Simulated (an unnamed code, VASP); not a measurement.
# Al31O48 (V_Al): VASP beside the unnamed code, part 3 of 3

Aim: how closely do two programs agree when they are given the same cell, functional and k mesh? Of the first pair: The structure shown is the start of the unnamed-code relaxation below; VASP solves that cell, so the two are compared at the walk's first step.

VASP 6.6.1 and the unnamed code.

So far. Step 3 (VASP: single point, PBEsol, start cell, pair 1): The run ends at a pressure of 0.52 GPa, with forces up to 2.6 eV/Å. Step 6 (VASP: single point, PBEsol, relaxed atoms in a fixed …): The run ends at a pressure of 1.07 GPa, with forces up to 0.019 eV/Å.

### 9. VASP: single point, PBEsol, relaxed atoms in a fixed cell, pair 3

Level of this step: PBEsol, spin-polarised from a ferrimagnetic start; plane waves and PAW (Al, O) (VASP).

The same cell, functional and mesh now go to VASP, with its own data sets.

Contents of INCAR:

```
SYSTEM = Al31O48
PREC = Accurate
ENCUT = 520
EDIFF = 1E-06
NELM = 200
ISMEAR = 0
SIGMA = 0.01
LREAL = Auto
ALGO = Normal
GGA = PS
NELECT = 380
NBANDS = 248
ISPIN = 2
MAGMOM = -0 -0 0 -0 -0 0 0 -0 0 0 -0 0 -0 -0 -0 -0 0 -0 -0 -0 -0 0 -0 -0 -0 -0 -0 0 -0 -0 -0 -0 -0.01 0 -0 -0 -0 -0 -0.01 0.01 -0.39 0.02 0.34 0.2 0.4 -0.01 0.01 0.01 0.02 0.01 -0 -0.01 -0 -0 -0.14 0 0.03 0.27 0.02 0.35 0.01 0.01 0.01 0.02 0.01 0.1 0 0.01 0.04 0.01 0.01 0 -0 0.01 0.12 -0 0.01 0.14 0.12
LORBIT = 11
LWAVE = .FALSE.
LCHARG = .FALSE.
ISIF = 2
ISYM = 0
NUPDOWN = 2
LASPH = .TRUE.
GGA_COMPAT = .FALSE.
NCORE = 2
```

Contents of POSCAR:

```
Al31O48
1.0
    4.7738674200      2.7561936400      8.6765380600
   -4.7738674200      2.7561936400      8.6765380600
    0.0000000000     -5.5123872800      8.6765380600
Al O
31 48
Direct
    0.3261991782      0.3276265242      0.3242811200
    0.0736935138      0.0740195522      0.0748703914
    0.1757876553      0.1766931509      0.1765225602
    0.3242987388      0.3221934485      0.8260089242
    0.4230335785      0.4284995206      0.9266970541
    0.0737285059      0.0753918300      0.5715836093
    0.1663483068      0.1766254780      0.6820883817
    0.3217072493      0.8263340198      0.3248184259
    0.4290851505      0.9260815188      0.4231150265
    0.0743824884      0.5719949593      0.0748807101
    0.1756507126      0.6781894641      0.1711463049
    0.3264570985      0.8227360103      0.8245898996
    0.4255062671      0.9260680821      0.9263208852
    0.0843466251      0.5712698715      0.5673093626
    0.1774248534      0.6770899489      0.6767351651
    0.8250214407      0.3245758245      0.3225261116
    0.9262321418      0.4245947254      0.4277599665
    0.5720797557      0.0748409550      0.0747818368
    0.6796878459      0.1690747657      0.1778131193
    0.8216586093      0.3268318659      0.8243939642
    0.9254611915      0.4265805356      0.9263346171
    0.5708843135      0.0800878230      0.5731167551
    0.6764301372      0.1776737597      0.6777294300
    0.8239781675      0.8221726737      0.3263687711
    0.9265332377      0.9243953447      0.4266223475
    0.5714055939      0.5678829986      0.0827765820
    0.6779244794      0.6763914736      0.1778160516
    0.8256394673      0.8251198229      0.8259773951
    0.9266969861      0.9266166491      0.9273063261
    0.5741311014      0.5738850127      0.5745219899
    0.6773027000      0.6764435031      0.6762337445
    0.2225707107      0.0278115437      0.3747766576
    0.4724418843      0.1244592187      0.2779097730
    0.0268321890      0.3746336412      0.2228977779
    0.3744470932      0.2223903133      0.0279164777
    0.1243620485      0.2769778440      0.4731756963
    0.2756481590      0.4727135707      0.1242794183
    0.2208309699      0.0277101628      0.8758279678
    0.4707331213      0.1252189623      0.7782197362
    0.0275346392      0.3764893052      0.7218226785
    0.3720801267      0.2022154214      0.5313883048
    0.1240241162      0.2778431758      0.9733211642
    0.2622972502      0.4747378929      0.6411717164
    0.2108696660      0.5271750232      0.3719369109
    0.4759493102      0.6427915676      0.2597533758
    0.0277676761      0.8748616453      0.2217906893
    0.3754874691      0.7216052050      0.0280951814
    0.1259925982      0.7775099174      0.4713038134
    0.2775727968      0.9729779094      0.1247259590
    0.2216205308      0.5297110381      0.8761304289
    0.4724005812      0.6253633134      0.7777806615
    0.0290518352      0.8760362494      0.7219705525
    0.3759312262      0.7221310455      0.5268571479
    0.1256249441      0.7794232426      0.9707918963
    0.2794469286      0.9704971071      0.6243658196
    0.7220403236      0.0267293846      0.3770034321
    0.9725544675      0.1238870141      0.2786120434
    0.5286576335      0.3725866987      0.2062246780
    0.8750959269      0.2216007941      0.0278312310
    0.6403971200      0.2611802180      0.4764426142
    0.7774298960      0.4712268410      0.1256347959
    0.7220641731      0.0284666560      0.8759389354
    0.9701646480      0.1260146704      0.7794383389
    0.5265200720      0.3759228667      0.7222683919
    0.8757376777      0.2220416099      0.5297893745
    0.6240163624      0.2785342196      0.9708698767
    0.7775324939      0.4723785436      0.6256129758
    0.7211487593      0.5265502423      0.3765762750
    0.9695768589      0.6252265996      0.2777693232
    0.5296570638      0.8763974294      0.2219609828
    0.8756578294      0.7224285401      0.0280638686
    0.6253379628      0.7775068028      0.4728921464
    0.7787612528      0.9711550944      0.1260214501
    0.7216204170      0.5281060679      0.8762024702
    0.9710367665      0.6260255491      0.7779351370
    0.5281239523      0.8757661524      0.7225081075
    0.8774746819      0.7206746433      0.5280161492
    0.6253392683      0.7778449701      0.9714727211
    0.7781542875      0.9698262629      0.6268376307
```

Contents of KPOINTS:

```
Points of the shifted mesh
1
Reciprocal
 0.2500000000  0.2500000000  0.2500000000 1
```

Potentials, in the order of the species: Al and O (PBE family, release 64).

Command:

```
mpirun -np 8 vasp_std
```

Numbers of over 12 decimals in the logs are rounded to 6 here.

The program printed:

```text
[... set-up lines as in an earlier step ...]
 entering main loop
       N       E                     dE             d eps       ncg     rms          rms(c)
DAV:   1     0.199029138209E+04    0.19903E+04   -0.20060E+05  1000   0.146E+03
DAV:   2    -0.529084288292E+03   -0.25194E+04   -0.24654E+04  1168   0.319E+02
DAV:   3    -0.668992329194E+03   -0.13991E+03   -0.13885E+03  1200   0.783E+01
DAV:   4    -0.670710251925E+03   -0.17179E+01   -0.17131E+01  1184   0.940E+00
DAV:   5    -0.670741916855E+03   -0.31665E-01   -0.31634E-01  1168   0.121E+00BRMIX: very serious problems
 the old and the new charge density differ
 old charge density:   381.00000 new  380.00001
    0.457E+01
DAV:   6    -0.619335860392E+03    0.51406E+02   -0.21934E+02  1144   0.293E+01    0.214E+01
DAV:   7    -0.620866739727E+03   -0.15309E+01   -0.62201E+01  1432   0.124E+01    0.145E+01
DAV:   8    -0.619061755589E+03    0.18050E+01   -0.16918E+01  1472   0.761E+00    0.109E+01
DAV:   9    -0.618493374433E+03    0.56838E+00   -0.10367E+01  1176   0.606E+00    0.869E+00
[...]
DAV:  55    -0.618341035983E+03    0.32589E-05   -0.50211E-05  1240   0.118E-02    0.237E-02
DAV:  56    -0.618341036681E+03   -0.69794E-06   -0.18696E-05  1120   0.946E-03    0.108E-02
DAV:  57    -0.618341037037E+03   -0.35620E-06   -0.27721E-06   720   0.396E-03
   1 F= -.61834104E+03 E0= -.61834104E+03  d E =-.105867E-05  mag=     2.0000
```

Parts of OUTCAR (step 9):

```text
  FREE ENERGIE OF THE ION-ELECTRON SYSTEM (eV)
  ---------------------------------------------------
  free  energy   TOTEN  =      -618.3410370369 eV

  energy  without entropy=     -618.3410359782  energy(sigma->0) =     -618.34103651

 magnetization (x)
# of ion       s       p       d       tot
------------------------------------------
    1       -0.000  -0.000   0.000  -0.000
    2       -0.000  -0.000   0.000  -0.000
    3       -0.000   0.000   0.000  -0.000
    4       -0.001  -0.002   0.000  -0.003
    5       -0.000  -0.000   0.000  -0.000
    6       -0.000   0.000   0.000   0.000
    7       -0.001   0.001   0.000   0.000
    8       -0.001  -0.002   0.000  -0.003
    9       -0.000  -0.000   0.000  -0.001
   10        0.000   0.000   0.000   0.000
   11        0.001   0.001   0.000   0.003
   12       -0.000  -0.000   0.000  -0.000
   13       -0.000  -0.000   0.000  -0.001
[...]
--------------------------------------------------
tot          0.011   1.685   0.000   1.696
```

The run ends at a pressure of -1.50 GPa, with forces up to 0.68 eV/Å.

### 10. Comparison

The two programs side by side:

| quantity | unnamed code | VASP | difference |
| --- | --- | --- | --- |
| total moment, fixed by the input (μB) | 2.00 | 2.00 | 0.00 |
| moment on O60 (μB) | 0.35 | 0.36 | -0.02 |
| moment on O45 (μB) | 0.40 | 0.36 | +0.03 |
| moment on O43 (μB) | 0.34 | 0.36 | -0.02 |
| moment on O44 (μB) | 0.20 | -0.28 | +0.48 |
| moment on O58 (μB) | 0.27 | 0.24 | +0.03 |
| moment on O78 (μB) | 0.14 | 0.13 | +0.01 |
| moment on O79 (μB) | 0.12 | 0.12 | 0.00 |
| moment on O75 (μB) | 0.12 | 0.12 | 0.00 |

Forces on 7 of the 79 atoms, those with the largest forces and the largest differences (eV/Å; atoms numbered as in POSCAR):

```csv
atom,"unnamed code x, y, z","VASP x, y, z"
Al1,"0.003, -0.008, -0.010","0.379, -0.566, 0.067"
Al7,"-0.001, 0.002, 0.001","0.277, 0.397, 0.039"
Al11,"-0.003, -0.002, 0.003","-0.052, 0.270, 0.067"
Al12,"0.003, 0.001, 0.002","-0.070, 0.232, -0.111"
Al22,"0.002, -0.002, 0.002","-0.472, -0.079, -0.285"
O41,"0.003, 0.004, 0.001","0.050, 0.310, 0.158"
O44,"0.002, 0.002, 0.002","-0.284, 0.013, -0.141"
```

The forces differ by 96 meV/Å r.m.s., where the r.m.s. force is 0.002 eV/Å in the unnamed code and 0.096 eV/Å in VASP: the atoms lie near their places of rest in the unnamed code, so a percentage would say little (all taken over all components). The cell carries a charge of +1 e against a uniform background, so its pressure also hangs on how the neutralising background is counted, and in a defect's cell a gap may be the spacing between its levels. The two runs ended with unlike total or site moments, perhaps in different magnetic states; the other differences may follow from that, so they don't measure the programs' precision.

### 11. Outcome

```yaml
r_m_s_force_difference_single_point_pbesol_start_cell_pair_1: 12 % of the r.m.s. force
difference_in_moment_on_o78_single_point_pbesol_relaxed_atoms_in_a_fixed_cell_pair_2: -0.0030 μB
difference_in_moment_on_o44_single_point_pbesol_relaxed_atoms_in_a_fixed_cell_pair_3: 0.48 μB
r_m_s_force_difference_single_point_pbesol_relaxed_atoms_in_a_fixed_cell_pair_3: 96 meV/Å
```

The r.m.s. force difference is 96 meV/Å (single point, PBEsol, relaxed atoms in a fixed cell, pair 3), beyond the 12 meV/Å picked in this series as the mark of a large difference. What causes the difference of the single point, PBEsol, start cell, pair 1 pair stays open here. The runs of the single point, PBEsol, relaxed atoms in a fixed cell, pair 3 pair ended with unlike moments, so it says little about numerical agreement. By the marks of this series, far apart in the single point, PBEsol, relaxed atoms in a fixed cell, pair 3 pair: the r.m.s. force difference, 96 meV/Å. What causes the difference of the single point, PBEsol, relaxed atoms in a fixed cell, pair 3 pair stays open here. 1 further pair of this series is not shown here. How closely two codes agree says nothing of how well the functional describes the real material.

[Lines on the potential files, build, host, timing and source positions are cut from VASP's logs without a mark.]

[Logs are printed without paths, hosts, clocks, repeated set-up lines and the standing remarks that a program may print on its own settings, such as how far it seeks lower states.]

[Hosts, paths, dates, database ids (printed as entryN), source tags and the programs' standing remarks are cut or masked in the printed files.]

[VASP runs that did not converge can be left out without a line of their own.]
